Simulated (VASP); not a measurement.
# Be5Au (F-43m) in VASP: notebook

Be5Au is run at these levels: r2SCAN; tasks: single point, relaxation of cell and atoms.

Program: VASP 6.6.1. These are calculated values, not measurements. Logs are shortened: lines on timing, memory, paths and dates and some standing lists are left out, and cuts for length are marked.

### Step 1. The cell of the first run

It takes space group F-43m (No. 216, cubic). Conventional cell: a = 6.098 Å, b = 6.098 Å, c = 6.098 Å, α = 90.00°, β = 90.00°, γ = 90.00°. Within 2.8 Å of Be (site symmetry 3m) lie 9 Be at 2.15 to 2.53 Å and 3 Au at 2.53 Å. Be (site symmetry -43m) has 12 Be at 2.53 Å and 4 Au at 2.64 Å within 3.3 Å. Au (site symmetry -43m) has 16 Be at 2.53 to 2.64 Å within 3.3 Å.

### Step 2. Single point, r2SCAN

POSCAR

```
Be5Au
1.0
    0.0000000000      3.0488297500      3.0488297500
    3.0488297500      0.0000000000      3.0488297500
    3.0488297500      3.0488297500      0.0000000000
Be Au
5 1
Direct
    0.6247151075      0.6247151075      0.6247151075
    0.1258546775      0.6247151075      0.6247151075
    0.6247151075      0.6247151075      0.1258546775
    0.6247151075      0.1258546775      0.6247151075
    0.2500000000      0.2500000000      0.2500000000
    0.0000000000      0.0000000000      0.0000000000
```

INCAR.step1

```
PREC     = Accurate       # precision mode
ENCUT    = 520            # plane-wave cutoff, eV
ISMEAR   = -1             # smearing method
SIGMA    = 0.1            # smearing width, eV
LREAL    = F              # projectors in reciprocal space
LASPH    = T              # aspherical terms in the spheres
NELM     = 60             # most SCF steps
NBANDS   = 20             # bands
GGA      = PE             # functional
ALGO     = Normal         # electronic algorithm
EDIFF    = 1E-4           # SCF threshold, eV
LWAVE    = T              # write WAVECAR
LCHARG   = F              # write CHGCAR
```

INCAR.step2

```
PREC     = Accurate       # precision mode
ENCUT    = 520            # plane-wave cutoff, eV
EDIFF    = 1E-6           # SCF threshold, eV
ISMEAR   = -1             # smearing method
SIGMA    = 0.1            # smearing width, eV
LREAL    = F              # projectors in reciprocal space
LASPH    = T              # aspherical terms in the spheres
NELM     = 60             # most SCF steps
ALGO     = Normal         # electronic algorithm
ISIF     = 2              # what is computed and relaxed
LWAVE    = F              # write WAVECAR
LCHARG   = F              # write CHGCAR
METAGGA  = R2SCAN         # meta-GGA
LMIXTAU  = T            
NBANDS   = 20             # bands
ISTART   = 1
```

KPOINTS

```
regular mesh
0
Gamma
  10 10 10
```

Potentials or basis: VASP PAW PBE potentials, release 64 (Be, Au).

Launch:

```sh
$ cat potpaw_PBE.64/Be/POTCAR potpaw_PBE.64/Au/POTCAR > POTCAR
$ cp INCAR.step1 INCAR
$ mpirun -np 1 vasp_std > vasp.out
$ cp INCAR.step2 INCAR
$ mpirun -np 1 vasp_std > vasp.out
```

OUTCAR:

```text
PREC = Accurate
   ENCUT = 520
   EDIFF = 1E-6
   ISMEAR = -1
   LREAL = F
   LASPH = T
   NELM = 60
   ISIF = 2
   METAGGA = R2SCAN
   ISTART = 1

 ion  position               nearest neighbor table
   1  0.625  0.625  0.625-   2 2.15   3 2.15   4 2.15   2 2.16   4 2.16   3 2.16   6 2.53   6 2.53
                             6 2.53
   2  0.126  0.625  0.625-   1 2.15   3 2.15   4 2.15   4 2.16   3 2.16   1 2.16   6 2.53   6 2.53
                             6 2.53
   3  0.625  0.625  0.126-   1 2.15   2 2.15   4 2.15   4 2.16   2 2.16   1 2.16   6 2.53   6 2.53
                             6 2.53
   4  0.625  0.126  0.625-   1 2.15   2 2.15   3 2.15   2 2.16   3 2.16   1 2.16   6 2.53   6 2.53
                             6 2.53
   5  0.250  0.250  0.250-   6 2.64   6 2.64   6 2.64   6 2.64
   6  0.000  0.000  0.000-   2 2.53   3 2.53   4 2.53   1 2.53   1 2.53   1 2.53   4 2.53   2 2.53
                             4 2.53   3 2.53   2 2.53   3 2.53   5 2.64   5 2.64   5 2.64   5 2.64

  LATTYP: Found a face centered cubic cell.
 ALAT       =     6.0976595000

  Lattice vectors:

 A1 = (   0.0000000000,   3.0488297500,   3.0488297500)
 A2 = (   3.0488297500,   0.0000000000,   3.0488297500)
 A3 = (   3.0488297500,   3.0488297500,   0.0000000000)

Analysis of symmetry for initial positions (statically):
=====================================================================
 Subroutine PRICEL returns:
 Original cell was already a primitive cell.

 Routine SETGRP: Setting up the symmetry group for a
 face centered cubic supercell.

 Subroutine GETGRP returns: Found 24 space group operations
 (whereof 24 operations were pure point group operations)
 out of a pool of 48 trial point group operations.

The static configuration has the point symmetry T_d .

Analysis of symmetry for dynamics (positions and initial velocities):
=====================================================================
 Subroutine PRICEL returns:
 Original cell was already a primitive cell.

 Routine SETGRP: Setting up the symmetry group for a
 face centered cubic supercell.

 Subroutine GETGRP returns: Found 24 space group operations
 (whereof 24 operations were pure point group operations)
 out of a pool of 48 trial point group operations.

The dynamic configuration has the point symmetry T_d .

 Subroutine INISYM returns: Found 24 space group operations
 (whereof 24 operations are pure point group operations),
 and found     1 'primitive' translations

----------------------------------------------------------------------------------------

                                     Primitive cell

  volume of cell :      56.6800

  direct lattice vectors                    reciprocal lattice vectors
     0.000000000  3.048829750  3.048829750    -0.163997350  0.163997350  0.163997350
     3.048829750  0.000000000  3.048829750     0.163997350 -0.163997350  0.163997350
     3.048829750  3.048829750  0.000000000     0.163997350  0.163997350 -0.163997350

  length of vectors
     4.311696382  4.311696382  4.311696382     0.284051743  0.284051743  0.284051743

  position of ions in fractional coordinates (direct lattice)
     0.624715108  0.624715108  0.624715108
     0.125854678  0.624715108  0.624715108
     0.624715108  0.624715108  0.125854678
     0.624715108  0.125854678  0.624715108
     0.250000000  0.250000000  0.250000000
     0.000000000  0.000000000  0.000000000

  ion indices of the primitive-cell ions
   primitive index   ion index
                 1           1
                 2           2
                 3           3
                 4           4
                 5           5
                 6           6

----------------------------------------------------------------------------------------

 KPOINTS: regular mesh

Automatic generation of k-mesh.
 Grid dimensions read from file:
 generate k-points for:   10   10   10

 Generating k-lattice:

  Cartesian coordinates                     Fractional coordinates (reciprocal lattice)
    -0.016399735  0.016399735  0.016399735     0.100000000  0.000000000  0.000000000
     0.016399735 -0.016399735  0.016399735     0.000000000  0.100000000  0.000000000
     0.016399735  0.016399735 -0.016399735     0.000000000  0.000000000  0.100000000

  Length of vectors
     0.028405174  0.028405174  0.028405174

  Shift w.r.t. Gamma in fractional coordinates (k-lattice)
     0.000000000  0.000000000  0.000000000

 Subroutine IBZKPT returns following result:
 ===========================================

 Found     47 irreducible k-points:

 Following reciprocal coordinates:
            Coordinates               Weight
  0.000000  0.000000  0.000000      1.000000
  0.100000  0.000000  0.000000      8.000000
  0.200000  0.000000  0.000000      8.000000
  0.300000  0.000000  0.000000      8.000000
  0.400000  0.000000  0.000000      8.000000
  0.500000  0.000000  0.000000      4.000000
[... 16 lines left out ...]
  0.300000  0.300000  0.000000      6.000000
  0.400000  0.300000  0.000000     24.000000
 [... further k-points ...]
   k-points           NKPTS =     47   k-points in BZ     NKDIM =     47   number of bands    NBANDS=     20
   number of dos      NEDOS =    301   number of ions     NIONS =      6
   total plane-waves  NPLWV =  32768
   dimension x,y,z NGX =    32 NGY =   32 NGZ =   32
   dimension x,y,z NGXF=    64 NGYF=   64 NGZF=   64
   ions per type =               5   1
   NGX,Y,Z   is equivalent  to a cutoff of  12.34, 12.34, 12.34 a.u.
   NGXF,Y,Z  is equivalent  to a cutoff of  24.68, 24.68, 24.68 a.u.
 SYSTEM =  unknown system
   PREC   = accura    normal or accurate (medium, high low for compatibility)
   ISTART =      1    job   : 0-new  1-cont  2-samecut
   ICHARG =      0    charge: 1-file 2-atom 10-const
   ISPIN  =      1    spin polarized calculation?
   LNONCOLLINEAR =      F non collinear calculations
   LSORBIT =      F    spin-orbit coupling
   LASPH  =      T    aspherical Exc in radial PAW
   ENCUT  =  520.0 eV  38.22 Ry    6.18 a.u.   8.02  8.02  8.02*2*pi/ulx,y,z
   NELM   =     60;   NELMIN=  2; NELMDL=  0     # of ELM steps
   EDIFF  = 0.1E-05   stopping-criterion for ELM
   LREAL  =      F    real-space projection
   EDIFFG = 0.1E-04   stopping-criterion for IOM
   NSW    =      0    number of steps for IOM
   IBRION =     -1    ionic relax: 0-MD 1-quasi-New 2-CG
   NFREE  =      0    steps in history (QN), initial steepest desc. (CG)
   ISIF   =      2    stress and relaxation
   ISYM   =      2    0-nonsym 1-usesym 2-fastsym
   POTIM  = 0.5000    time-step for ionic-motion
   TEBEG  =    0.0;   TEEND  =   0.0 temperature during run
   PSTRESS=    0.0 pullay stress
   NELECT =      21.0000    total number of electrons
   NUPDOWN=      -1.0000    fix difference up-down
   EMIN   =  10.00;   EMAX   =-10.00  energy-range for DOS
   EFERMI =   0.00;   METHOD = LEGACY
   ISMEAR =    -1;   SIGMA  =   0.10  broadening in eV -4-tet -1-fermi 0-gaus
   EFERMI_NEDOS =   21; number of points for ismear=-14 and -15
   IALGO  =     38    algorithm
   IMIX   =      4    mixing-type and parameters
     AMIX     =   0.40;   BMIX     =  1.00
     AMIX_MAG =   1.60;   BMIX_MAG =  1.00
  volume/ion in A,a.u.               =       9.45        63.75
  Fermi-wavevector in a.u.,A,eV,Ry     =   1.175813  2.221964 18.810533  1.382535
  Thomas-Fermi vector in A             =   2.312187
   LORBIT       =      0    0 simple, 1 ext, 2 COOP (PROOUT), +10 PAW based schemes
   METAGGA = R2SCAN    functional components
   LHFCALC =     F    Hartree Fock is set to
   AEXX    =    0.0000 exact exchange contribution
   IVDW    =     0    specifies the selected vdW correction
   LEPSILON=     F    determine dielectric tensor
   LRPA    =     F    only Hartree local field effects (RPA)
 non-spin polarized calculation
  energy-cutoff  :      520.00
  volume of cell :       56.68
 maximum number of plane-waves:      1542
   NGX = 17   NGY = 17   NGZ = 17

 number of electron      21.0000001 magnetization

 Free energy of the ion-electron system (eV)
  ---------------------------------------------------
  ext. energy  EPLUGINS =         0.00000000
  ---------------------------------------------------
  free energy    TOTEN  =       -72.86525864 eV

  energy without entropy =      -72.83431677  energy(sigma->0) =      -72.84978770

 E-fermi :   8.6618     XC(G=0): -12.1125

 val. band max:        8.5869064338   @ k =  -0.3000   0.4000   0.1000
 cond. band min:       8.6808998166   @ k =   0.3000   0.1000   0.0000
 fundamental gap:      0.0939933828
 Fermi energy:         8.6618185735

 k-point     1 :       0.0000    0.0000    0.0000
  band No.  band energies     occupation
      1      -3.9532      2.00000
      2       0.8204      2.00000
      3       0.8204      2.00000
      4       0.8204      2.00000
      5       1.3312      2.00000
      6       1.3312      2.00000
[... 12 lines left out ...]
     19      13.6233      0.00000
     20      15.2638      0.00000

 k-point     2 :       0.1000    0.0000    0.0000
  band No.  band energies     occupation
      1      -3.8385      2.00000
      2       0.7543      2.00000
      3       0.8501      2.00000
      4       0.8501      2.00000
      5       1.3371      2.00000
      6       1.3371      2.00000
[... 12 lines left out ...]
     19      14.3183      0.00000
     20      15.9615      0.00000

 k-point     3 :       0.2000    0.0000    0.0000
  band No.  band energies     occupation
      1      -3.4998      2.00000
      2       0.5631      2.00000
      3       0.9013      2.00000
      4       0.9013      2.00000
      5       1.3916      2.00000
      6       1.3916      2.00000
[... 12 lines left out ...]
     19      15.5984      0.00000
     20      17.4324      0.00000

 k-point     4 :       0.3000    0.0000    0.0000
  band No.  band energies     occupation
      1      -2.9575      2.00000
      2       0.2384      2.00000
      3       0.9097      2.00000
      4       0.9097      2.00000
      5       1.5446      2.00000
      6       1.5446      2.00000
[... 12 lines left out ...]
     19      16.9246      0.00000
     20      18.4971      0.00000

 k-point     5 :       0.4000    0.0000    0.0000
  band No.  band energies     occupation
      1      -2.2767      2.00000
      2      -0.2676      2.00000
      3       0.8885      2.00000
      4       0.8885      2.00000
      5       1.7304      2.00000
      6       1.7304      2.00000
[... 12 lines left out ...]
     19      17.0948      0.00000
     20      18.6018      0.00000
[... 353 lines left out ...]
      6       1.8589      2.00000
[... 12 lines left out ...]
     19      17.7678      0.00000
     20      18.0285      0.00000

 k-point    22 :      -0.2000    0.2000    0.0000
  band No.  band energies     occupation
      1      -2.7678      2.00000
      2       0.3613      2.00000
      3       0.6462      2.00000
      4       1.0095      2.00000
      5       1.3860      2.00000
      6       1.7470      2.00000
[... 12 lines left out ...]
     19      17.5154      0.00000
     20      17.8459      0.00000

 k-point    23 :       0.3000    0.3000    0.0000
  band No.  band energies     occupation
      1      -2.6234      2.00000
      2       0.2761      2.00000
      3       0.6585      2.00000
      4       1.3791      2.00000
      5       1.3791      2.00000
      6       1.6158      2.00000
[... 12 lines left out ...]
     19      16.6589      0.00000
     20      18.0309      0.00000

 k-point    24 :       0.4000    0.3000    0.0000
  band No.  band energies     occupation
      1      -2.1147      2.00000
      2       0.1765      2.00000
      3       0.4625      2.00000
      4       1.4371      2.00000
      5       1.6212      2.00000
      6       1.7691      2.00000
[... 12 lines left out ...]
     19      17.1837      0.00000
     20      17.5251      0.00000

 [... further k-points ...]

------------------------ aborting loop because EDIFF is reached ----------------------------------------

  FORCE on cell =-STRESS in cart. coord.  units (eV):
  Direction    XX          YY          ZZ          XY          YZ          ZX
  --------------------------------------------------------------------------------------
  -------------------------------------------------------------------------------------
  Total        0.0391037      0.0391037      0.0391037     -0.0000000      0.0000000      0.0000000
  in kB        1.1053475      1.1053475      1.1053475     -0.0000000      0.0000000      0.0000000
  external PRESSURE =       1.1053475 kB  Pullay stress =       0.0000000 kB

 VOLUME and BASIS-vectors are now :
 -----------------------------------------------------------------------------
  energy-cutoff  :      520.00
  volume of cell :       56.68
      direct lattice vectors                 reciprocal lattice vectors
     0.000000000  3.048829750  3.048829750    -0.163997350  0.163997350  0.163997350
     3.048829750  0.000000000  3.048829750     0.163997350 -0.163997350  0.163997350
     3.048829750  3.048829750  0.000000000     0.163997350  0.163997350 -0.163997350

 POSITION                                       TOTAL-FORCE (eV/Angst)
 -----------------------------------------------------------------------------------
      3.80930      3.80930      3.80930        -0.001155     -0.001155     -0.001155
      3.80930      2.28836      2.28836        -0.001155      0.001155      0.001155
      2.28836      2.28836      3.80930         0.001155      0.001155     -0.001155
      2.28836      3.80930      2.28836         0.001155     -0.001155      0.001155
      1.52441      1.52441      1.52441        -0.000000      0.000000      0.000000
      0.00000      0.00000      0.00000        -0.000000      0.000000      0.000000
 -----------------------------------------------------------------------------------
    total drift:                                0.000000      0.000000      0.000000

  FREE ENERGIE OF THE ION-ELECTRON SYSTEM (eV)
  ---------------------------------------------------
  free  energy   TOTEN  =       -72.8652586396 eV

  energy  without entropy=      -72.8343167651  energy(sigma->0) =      -72.84978770
```

Run time: 1.9 min. Hardware: 1 thread of AMD EPYC 7R13, shared host; peak memory 0.21 GiB.

What came out:

- Free energy: -72.8653 eV
- Pressure: 0.1 GPa
- Band gap on the k mesh: zero (an odd number of electrons rules out a gap without spin polarisation)

Forces on the atoms (eV/Å):
```
Be  -0.001 -0.001 -0.001
Be  -0.001  0.001  0.001
Be   0.001  0.001 -0.001
Be   0.001 -0.001  0.001
Be   0.000  0.000  0.000
Au   0.000  0.000  0.000
```

Levels at points of the mesh, in eV from the Fermi level:
```csv
k point,band 6,band 7,band 8,band 9,band 10,band 11,band 12,band 13,band 14,band 15
"(0.00, 0.00, 0.00)",-7.33,-4.57,-1.51,-1.51,-1.51,1.57,1.86,1.86,1.86,3.90
"(0.50, 0.00, 0.00)",-6.85,-6.78,-4.02,-2.82,-2.82,0.82,0.82,1.84,4.49,5.70
"(0.50, 0.50, 0.00)",-6.69,-6.69,-5.21,-5.21,-3.74,-1.72,4.62,5.49,5.49,6.33
```

Caveat: the PAW data sets were made with another functional, which shifts forces and pressure a little; spin-orbit coupling is left out, which moves the levels of the heavy elements.

### Step 3. Single point, r2SCAN

This run uses another cell than the first one, of 9.64 Å³/atom.

POSCAR, as its differences from that of step 2:

```diff
@@ -2,5 +2,5 @@
 1.0
-    0.0000000000      3.0488297500      3.0488297500
-    3.0488297500      0.0000000000      3.0488297500
-    3.0488297500      3.0488297500      0.0000000000
+    0.0000000000      3.0690212700      3.0690212700
+    3.0690212700      0.0000000000      3.0690212700
+    3.0690212700      3.0690212700      0.0000000000
 Be Au
```

INCAR.step1

```
SYSTEM = Be5Au
  PREC = Accurate
  ENCUT = 520
  ISMEAR = -1
  SIGMA = 0.1
  LREAL = .False.
  LASPH = .True.
  NELM = 100
  NBANDS = 20
  GGA = PE
  ALGO = Normal
  EDIFF = 1E-4
  LWAVE = .True.
  LCHARG = .False.
```

INCAR.step2

```
SYSTEM = Be5Au
  PREC = Accurate
  ENCUT = 520
  EDIFF = 1E-7
  ISMEAR = -1
  SIGMA = 0.1
  LREAL = .False.
  LASPH = .True.
  NELM = 100
  ALGO = Normal
  ISIF = 2
  LWAVE = .False.
  LCHARG = .True.
  METAGGA = R2SCAN
  LMIXTAU = .True.
  LELF = .True.
  LVHAR = .True.
  NBANDS = 20
  ISTART = 1
```

KPOINTS

```
regular mesh
0
Gamma
  10 10 10
  0 0 0
```

Potentials or basis: VASP PAW PBE potentials, release 64 (Be, Au).

Launch:

```sh
$ cat potpaw_PBE.64/Be/POTCAR potpaw_PBE.64/Au/POTCAR > POTCAR
$ cp INCAR.step1 INCAR
$ mpirun -np 1 vasp_std > vasp.out
$ cp INCAR.step2 INCAR
$ mpirun -np 1 vasp_std > vasp.out
```

Run time: 2 min. Hardware: 1 thread of AMD EPYC 7R13, shared host; peak memory 0.21 GiB.

It converged, with:

```
Free energy            : -72.8561 eV
Pressure               : -2.7 GPa
Largest force          : 0.006 eV/Å
Band gap on the k mesh : zero (an odd number of electrons rules out a gap without spin polarisation)
```

Forces in eV/Å, atoms in the order of the input:
```
Be   0.004  0.004  0.004
Be   0.004 -0.004 -0.004
Be  -0.004 -0.004  0.004
Be  -0.004  0.004 -0.004
Be   0.000  0.000  0.000
Au   0.000  0.000  0.000
```

Levels at points of the mesh, in eV from the Fermi level:
```
           k point  band 6  band 7  band 8  band 9  band 10  band 11  band 12  band 13  band 14  band 15
(0.00, 0.00, 0.00)   -7.21   -4.49   -1.48   -1.48    -1.48     1.51     1.84     1.84     1.84     3.84
(0.50, 0.00, 0.00)   -6.74   -6.67   -3.96   -2.76    -2.76     0.79     0.79     1.77     4.44     5.64
(0.50, 0.50, 0.00)   -6.59   -6.59   -5.12   -5.12    -3.71    -1.73     4.62     5.44     5.44     6.23
```

Caveat: the PAW data sets were made with another functional, which shifts forces and pressure a little; spin-orbit coupling is left out, which moves the levels of the heavy elements.

(Part 1 of 2 ends here.)

The gap in the log of VASP goes by the Fermi energy; the results here count the filled bands.